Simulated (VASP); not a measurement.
# Sn2Ir (Fm-3m) in VASP: relaxation of the atoms with r2SCAN

Aim: the relaxation of the atoms of Sn2Ir with r2SCAN.

Program: VASP 6.6.1. These are calculated values, not measurements. Logs are shortened: lines on timing, memory, paths and dates and some standing lists are left out, and cuts for length are marked.

## Step 1: The cell of the first run

Symmetry: Fm-3m, No. 225, cubic system. The conventional cell has a = 6.325 Å, b = 6.325 Å, c = 6.325 Å, α = 90.00°, β = 90.00°, γ = 90.00°. Sn (site symmetry -43m) has 4 Ir at 2.74 Å and 6 Sn at 3.16 Å within 3.6 Å. Within 3.6 Å of Ir (site symmetry m-3m) lie 8 Sn at 2.74 Å.

## Step 2: Relaxation of the atoms, r2SCAN

The input, POSCAR:

```
Sn2Ir
1.0
    0.0000000000      3.1625239600      3.1625239600
    3.1625239600      0.0000000000      3.1625239600
    3.1625239600      3.1625239600      0.0000000000
Sn Ir
2 1
Direct
    0.2500000000      0.2500000000      0.2500000000
    0.7500000000      0.7500000000      0.7500000000
    0.0000000000      0.0000000000      0.0000000000
```

The input, INCAR.step1:

```
PREC     = Accurate       # precision mode
ENCUT    = 520            # plane-wave cutoff, eV
ISMEAR   = -1             # smearing method
SIGMA    = 0.1            # smearing width, eV
LREAL    = F              # projectors in reciprocal space
LASPH    = T              # aspherical terms in the spheres
NELM     = 100            # most SCF steps
GGA      = PE             # functional
ALGO     = Normal         # electronic algorithm
EDIFF    = 1E-4           # SCF threshold, eV
LWAVE    = T              # write WAVECAR
LCHARG   = F              # write CHGCAR
```

The input, INCAR.step2:

```
PREC     = Accurate       # precision mode
ENCUT    = 520            # plane-wave cutoff, eV
EDIFF    = 1E-6           # SCF threshold, eV
ISMEAR   = -1             # smearing method
SIGMA    = 0.1            # smearing width, eV
LREAL    = F              # projectors in reciprocal space
LASPH    = T              # aspherical terms in the spheres
NELM     = 100            # most SCF steps
ALGO     = Normal         # electronic algorithm
ISIF     = 2              # what is computed and relaxed
LWAVE    = F              # write WAVECAR
LCHARG   = F              # write CHGCAR
METAGGA  = R2SCAN         # meta-GGA
LMIXTAU  = T            
IBRION   = 2              # ionic algorithm
NSW      = 50             # ionic steps
EDIFFG   = -0.01          # ionic threshold
ISTART   = 1
```

The input, KPOINTS:

```
regular mesh
0
Gamma
  9 9 9
```

Potentials or basis: VASP PAW PBE potentials, release 64 (Sn_d, Ir).

Launch:

```
$ cat potpaw_PBE.64/Sn_d/POTCAR potpaw_PBE.64/Ir/POTCAR > POTCAR
$ cp INCAR.step1 INCAR
$ mpirun -np 1 vasp_std > vasp.out
$ cp INCAR.step2 INCAR
$ mpirun -np 1 vasp_std > vasp.out
```

OUTCAR:

```text
PREC = Accurate
   ENCUT = 520
   EDIFF = 1E-6
   ISMEAR = -1
   LREAL = F
   LASPH = T
   NELM = 100
   ISIF = 2
   METAGGA = R2SCAN
   IBRION = 2
   NSW = 50
   EDIFFG = -0.01
   ISTART = 1

 ion  position               nearest neighbor table
   1  0.250  0.250  0.250-   3 2.74   3 2.74   3 2.74   3 2.74   2 3.16   2 3.16   2 3.16   2 3.16
                             2 3.16   2 3.16
   2  0.750  0.750  0.750-   3 2.74   3 2.74   3 2.74   3 2.74   1 3.16   1 3.16   1 3.16   1 3.16
                             1 3.16   1 3.16
   3  0.000  0.000  0.000-   2 2.74   2 2.74   2 2.74   1 2.74   2 2.74   1 2.74   1 2.74   1 2.74

  LATTYP: Found a face centered cubic cell.
 ALAT       =     6.3250479200

  Lattice vectors:

 A1 = (   0.0000000000,   3.1625239600,   3.1625239600)
 A2 = (   3.1625239600,   0.0000000000,   3.1625239600)
 A3 = (   3.1625239600,   3.1625239600,   0.0000000000)

Analysis of symmetry for initial positions (statically):
=====================================================================
 Subroutine PRICEL returns:
 Original cell was already a primitive cell.

 Routine SETGRP: Setting up the symmetry group for a
 face centered cubic supercell.

 Subroutine GETGRP returns: Found 48 space group operations
 (whereof 48 operations were pure point group operations)
 out of a pool of 48 trial point group operations.

The static configuration has the point symmetry O_h .

Analysis of symmetry for dynamics (positions and initial velocities):
=====================================================================
 Subroutine PRICEL returns:
 Original cell was already a primitive cell.

 Routine SETGRP: Setting up the symmetry group for a
 face centered cubic supercell.

 Subroutine GETGRP returns: Found 48 space group operations
 (whereof 48 operations were pure point group operations)
 out of a pool of 48 trial point group operations.

The dynamic configuration has the point symmetry O_h .

 Subroutine INISYM returns: Found 48 space group operations
 (whereof 48 operations are pure point group operations),
 and found     1 'primitive' translations

----------------------------------------------------------------------------------------

                                     Primitive cell

  volume of cell :      63.2603

  direct lattice vectors                    reciprocal lattice vectors
     0.000000000  3.162523960  3.162523960    -0.158101569  0.158101569  0.158101569
     3.162523960  0.000000000  3.162523960     0.158101569 -0.158101569  0.158101569
[... 89 lines left out ...]
   EDIFFG = -.1E-01   stopping-criterion for IOM
   NSW    =     50    number of steps for IOM
   IBRION =      2    ionic relax: 0-MD 1-quasi-New 2-CG
   NFREE  =      1    steps in history (QN), initial steepest desc. (CG)
   ISIF   =      2    stress and relaxation
   ISYM   =      2    0-nonsym 1-usesym 2-fastsym
   POTIM  = 0.5000    time-step for ionic-motion
   TEBEG  =    0.0;   TEEND  =   0.0 temperature during run
   PSTRESS=    0.0 pullay stress
   NELECT =      37.0000    total number of electrons
   NUPDOWN=      -1.0000    fix difference up-down
   EMIN   =  10.00;   EMAX   =-10.00  energy-range for DOS
   EFERMI =   0.00;   METHOD = LEGACY
   ISMEAR =    -1;   SIGMA  =   0.10  broadening in eV -4-tet -1-fermi 0-gaus
   EFERMI_NEDOS =   21; number of points for ismear=-14 and -15
   IALGO  =     38    algorithm
   IMIX   =      4    mixing-type and parameters
     AMIX     =   0.40;   BMIX     =  1.00
     AMIX_MAG =   1.60;   BMIX_MAG =  1.00
  volume/ion in A,a.u.               =      21.09       142.30
  Fermi-wavevector in a.u.,A,eV,Ry     =   1.369089  2.587202 25.502812  1.874404
  Thomas-Fermi vector in A             =   2.494995
   LORBIT       =      0    0 simple, 1 ext, 2 COOP (PROOUT), +10 PAW based schemes
   METAGGA = R2SCAN    functional components
   LHFCALC =     F    Hartree Fock is set to
   AEXX    =    0.0000 exact exchange contribution
   IVDW    =     0    specifies the selected vdW correction
   LEPSILON=     F    determine dielectric tensor
   LRPA    =     F    only Hartree local field effects (RPA)
 conjugate gradient relaxation of ions
 non-spin polarized calculation
  energy-cutoff  :      520.00
  volume of cell :       63.26
 maximum number of plane-waves:      1720
 NGX is ok and might be reduce to    36
   NGX = 17   NGY = 17   NGZ = 17

 number of electron      37.0000002 magnetization

 Free energy of the ion-electron system (eV)
  ---------------------------------------------------
  ext. energy  EPLUGINS =         0.00000000
  ---------------------------------------------------
  free energy    TOTEN  =      -102.80072460 eV

  energy without entropy =     -102.76556417  energy(sigma->0) =     -102.78314438

 E-fermi :   9.0133     XC(G=0): -12.3976

 val. band max:        9.0082259558   @ k =  -0.3333   0.2222   0.0000
 cond. band min:       9.0350010052   @ k =   0.4444   0.0000   0.0000
 fundamental gap:      0.0267750494
 Fermi energy:         9.0132642967

 k-point     1 :       0.0000    0.0000    0.0000
  band No.  band energies     occupation
      1     -13.2493      2.00000
      2     -13.2493      2.00000
      3     -13.1239      2.00000
      4     -13.1238      2.00000
      5     -13.1238      2.00000
      6     -12.9471      2.00000
[... 589 lines left out ...]
     21      12.6183      0.00000
     22      17.5204      0.00000

 [... further k-points ...]

------------------------ aborting loop because EDIFF is reached ----------------------------------------

  FORCE on cell =-STRESS in cart. coord.  units (eV):
  Direction    XX          YY          ZZ          XY          YZ          ZX
  --------------------------------------------------------------------------------------
  -------------------------------------------------------------------------------------
  Total        1.1985906      1.1985906      1.1985906     -0.0000000      0.0000000     -0.0000000
  in kB       30.3563809     30.3563809     30.3563809     -0.0000000      0.0000000     -0.0000000
  external PRESSURE =      30.3563809 kB  Pullay stress =       0.0000000 kB

 VOLUME and BASIS-vectors are now :
 -----------------------------------------------------------------------------
  energy-cutoff  :      520.00
  volume of cell :       63.26
      direct lattice vectors                 reciprocal lattice vectors
     0.000000000  3.162523960  3.162523960    -0.158101569  0.158101569  0.158101569
     3.162523960  0.000000000  3.162523960     0.158101569 -0.158101569  0.158101569
     3.162523960  3.162523960  0.000000000     0.158101569  0.158101569 -0.158101569

 POSITION                                       TOTAL-FORCE (eV/Angst)
 -----------------------------------------------------------------------------------
      1.58126      1.58126      1.58126         0.000000      0.000000      0.000000
      4.74379      4.74379      4.74379        -0.000000     -0.000000      0.000000
      0.00000      0.00000      0.00000        -0.000000      0.000000     -0.000000
 -----------------------------------------------------------------------------------
    total drift:                                0.000000      0.000000      0.000000

  FREE ENERGIE OF THE ION-ELECTRON SYSTEM (eV)
  ---------------------------------------------------
  free  energy   TOTEN  =      -102.8007245974 eV

  energy  without entropy=     -102.7655641717  energy(sigma->0) =     -102.78314438

 reached required accuracy - stopping structural energy minimisation
```

OUTCAR.step1:

```text
PREC = Accurate
   ENCUT = 520
   ISMEAR = -1
   LREAL = F
   LASPH = T
[... 826 lines left out ...]
      1.58126      1.58126      1.58126        -0.000000     -0.000000     -0.000000
      4.74379      4.74379      4.74379         0.000000      0.000000      0.000000
      0.00000      0.00000      0.00000         0.000000      0.000000      0.000000
 -----------------------------------------------------------------------------------
    total drift:                                0.000000      0.000000      0.000000

  FREE ENERGIE OF THE ION-ELECTRON SYSTEM (eV)
  ---------------------------------------------------
  free  energy   TOTEN  =       -17.3388874457 eV

  energy  without entropy=      -17.3000782909  energy(sigma->0) =      -17.31948287
```

It took 5.7 min on 1 thread of Intel Xeon 8259CL, shared host; peak memory 0.25 GiB.

Results:

```
Free energy             : -102.8007 eV
Pressure after relaxing : 3.0 GPa
Band gap on the k mesh  : zero (an odd number of electrons rules out a gap without spin polarisation)
```

Final structure:
```xyz
3
Lattice="0.0000 3.1625 3.1625 3.1625 0.0000 3.1625 3.1625 3.1625 0.0000" Properties=species:S:1:pos:R:3 pbc="T T T"
Sn    1.5813    1.5813    1.5813
Sn    4.7438    4.7438    4.7438
Ir    0.0000    0.0000    0.0000
```

Caveat: the relaxation stopped at its first step, so nothing moved; the PAW data sets were made with another functional, which shifts forces and pressure a little; spin-orbit coupling is left out, which moves the levels of the heavy elements.

The gap in the log of VASP goes by the Fermi energy; the results here count the filled bands.